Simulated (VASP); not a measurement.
A VASP 6.6.1 single-point calculation on NbAgO3

INCAR

```
NSW = 0
SIGMA = 0.02
PREC = Normal
LWAVE = .FALSE.
LREAL = .FALSE.
LCHARG = .FALSE.
ISMEAR = -1
IBRION = -1
ISIF = 2
LASPH = .TRUE.
NELM = 120
NBANDS = 29
GGA = PE
ENCUT = 520
EDIFF = 1E-7
```

KPOINTS

```
KPOINTS created by Atomic Simulation Environment
0
Gamma
6 6 6
0 0 0
```

POSCAR

```
Nb Ag O
 1.0000000000000000
     3.9614601411568522    0.0000000000000000    0.0000000000000000
    -0.0000000000000000    3.9614601411568522   -0.0000000000000000
     0.0000000000000000   -0.0000000000000000    3.9614601411568522
 Nb  Ag  O
   1   1   3
Cartesian
  0.0000000000000000 -0.0000000000000000 -0.0000000000000000
  1.9807300705784261  1.9807300705784261  1.9807300705784261
  1.9807300705784261  0.0000000000000000  0.0000000000000000
 -0.0000000000000000  1.9807300705784261 -0.0000000000000000
  0.0000000000000000 -0.0000000000000000  1.9807300705784261
```

The recommended PBE PAW datasets give the neutral cell 42 valence electrons.

Command

```
mpirun -np 1 vasp_std
```

OSZICAR

```
N       E                     dE             d eps       ncg     rms          rms(c)
DAV:   1     0.392683418561E+03    0.39268E+03   -0.23234E+04  1160   0.147E+03
DAV:   2    -0.185709886926E+02   -0.41125E+03   -0.39573E+03  1419   0.452E+02
DAV:   3    -0.443469939969E+02   -0.25776E+02   -0.25400E+02  1422   0.112E+02
DAV:   4    -0.460068051504E+02   -0.16598E+01   -0.16570E+01  2055   0.256E+01
DAV:   5    -0.460176520400E+02   -0.10847E-01   -0.10843E-01  1399   0.192E+00    0.194E+01
DAV:   6    -0.373904721268E+02    0.86272E+01   -0.35455E+01  1685   0.466E+01    0.793E+00
DAV:   7    -0.370642279283E+02    0.32624E+00   -0.32198E+00  1676   0.141E+01    0.439E+00
DAV:   8    -0.370434460231E+02    0.20782E-01   -0.50100E-01  1829   0.654E+00    0.130E+00
DAV:   9    -0.370236136587E+02    0.19832E-01   -0.59234E-02  1658   0.212E+00    0.567E-01
DAV:  10    -0.370217315634E+02    0.18821E-02   -0.19232E-02  1666   0.112E+00    0.115E-01
DAV:  11    -0.370216154409E+02    0.11612E-03   -0.12996E-03  1632   0.303E-01    0.477E-02
DAV:  12    -0.370216141733E+02    0.12676E-05   -0.30622E-04  1682   0.161E-01    0.319E-02
DAV:  13    -0.370216211134E+02   -0.69401E-05   -0.35961E-05  1605   0.544E-02    0.588E-03
DAV:  14    -0.370216214448E+02   -0.33141E-06   -0.19990E-06  1762   0.123E-02    0.307E-03
DAV:  15    -0.370216211470E+02    0.29777E-06   -0.54220E-07  1563   0.571E-03    0.934E-04
DAV:  16    -0.370216211948E+02   -0.47740E-07   -0.39316E-08   785   0.186E-03
   1 F= -.37021621E+02 E0= -.37021621E+02  d E =-.106581E-12
```

Standard output (part)

```
POSCAR found type information on POSCAR NbAgO
 POSCAR found :  3 types and       5 ions
 LDA part: xc-table for (Slater+PW92), standard interpolation
 POSCAR, INCAR and KPOINTS ok, starting setup
 WAVECAR not read
 entering main loop
```

From OUTCAR

```
k-points           NKPTS =     20   k-points in BZ     NKDIM =     20   number of bands    NBANDS=     29

   NELECT =      42.0000    total number of electrons

   dimension x,y,z NGX =    24 NGY =   24 NGZ =   24
   dimension x,y,z NGXF=    48 NGYF=   48 NGZF=   48

  energy-cutoff  :      520.00
  volume of cell :       62.17
      direct lattice vectors                 reciprocal lattice vectors
     3.961460141  0.000000000  0.000000000     0.252432175  0.000000000  0.000000000
     0.000000000  3.961460141  0.000000000     0.000000000  0.252432175  0.000000000
     0.000000000  0.000000000  3.961460141     0.000000000  0.000000000  0.252432175

 k-points in reciprocal lattice and weights: KPOINTS created by Atomic Simulation Env
   0.00000000  0.00000000  0.00000000       0.005
   0.16666667  0.00000000  0.00000000       0.028
   0.33333333  0.00000000  0.00000000       0.028
   0.50000000  0.00000000  0.00000000       0.014
   0.16666667  0.16666667  0.00000000       0.056
   0.33333333  0.16666667  0.00000000       0.111
   0.50000000  0.16666667  0.00000000       0.056
   0.33333333  0.33333333  0.00000000       0.056
   ...

 E-fermi :   5.7779

 k-point     1 :       0.0000    0.0000    0.0000
  band No.  band energies     occupation
      1     -49.9097      2.00000
      2     -25.9870      2.00000
      3     -25.9870      2.00000
      4     -25.9870      2.00000
      5     -12.4838      2.00000
      6     -11.9281      2.00000
      7     -11.9281      2.00000
      8       2.3204      2.00000
      9       2.3204      2.00000
     10       2.3204      2.00000
     11       3.5473      2.00000
     12       3.5473      2.00000
     13       3.6305      2.00000
     14       3.6305      2.00000
     15       3.6305      2.00000
     16       3.8194      2.00000
     17       3.8194      2.00000
     18       3.8194      2.00000
     19       4.1460      2.00000
     20       4.1460      2.00000
     21       4.1460      2.00000
     22       6.8610      0.00000
     23       6.8610      0.00000
     24       6.8610      0.00000
     25       7.0515      0.00000
     26      10.5942      0.00000
     27      10.5942      0.00000
     28      17.4441      0.00000
     29      17.4441      0.00000

 k-point     2 :       0.1667    0.0000    0.0000
  band No.  band energies     occupation
      1     -49.9089      2.00000
      2     -26.0265      2.00000
      3     -25.9857      2.00000
      4     -25.9857      2.00000
      5     -12.3842      2.00000
      6     -11.9206      2.00000
      7     -11.7441      2.00000
      8       1.7814      2.00000
      9       2.2138      2.00000
     10       2.2138      2.00000
     11       2.9882      2.00000
     12       3.0057      2.00000
     13       3.0057      2.00000
     14       3.1735      2.00000
     15       3.6250      2.00000
     16       3.6604      2.00000
     17       3.9778      2.00000
     18       3.9778      2.00000
     19       4.3655      2.00000
     20       4.3753      2.00000
     21       4.3753      2.00000
     22       6.8210      0.00000
     23       7.5436      0.00000
     24       7.5436      0.00000
     25       7.7042      0.00000
     26      10.5985      0.00000
     27      11.6674      0.00000
     28      15.5115      0.00000
     29      17.3025      0.00000

 ...

  Total        1.6827060      1.6827060      1.6827060      0.0000000      0.0000000     -0.0000000
  in kB       43.3663590     43.3663590     43.3663590      0.0000000      0.0000000     -0.0000000
  external PRESSURE =      43.3663590 kB  Pullay stress =       0.0000000 kB

 POSITION                                       TOTAL-FORCE (eV/Angst)
 -----------------------------------------------------------------------------------
      0.00000      0.00000      0.00000         0.000000      0.000000      0.000000
      1.98073      1.98073      1.98073         0.000000      0.000000      0.000000
      1.98073      0.00000      0.00000         0.000000      0.000000      0.000000
      0.00000      1.98073      0.00000         0.000000      0.000000      0.000000
      0.00000      0.00000      1.98073         0.000000      0.000000      0.000000
 -----------------------------------------------------------------------------------
    total drift:                                0.000000      0.000000     -0.000000

  FREE ENERGIE OF THE ION-ELECTRON SYSTEM (eV)
  ---------------------------------------------------
  free  energy   TOTEN  =       -37.0216211948 eV

  energy  without entropy=      -37.0216211948  energy(sigma->0) =      -37.02162119
```

It converged. Results: gap between bands v and c on the k mesh 1.43 eV; least direct gap on the k mesh 1.62 eV; pressure 4.3 GPa. Band v is the last that the valence electrons fill when counted band by band, and c is the next.

On sound settings PBE gives a gap of 1.43 eV on its mesh and a pressure of 4.3 GPa for the intended cell.

The run took about 21 s on one core of a shared host (Intel Xeon Platinum 8488C) and held 0.16 GiB at most.
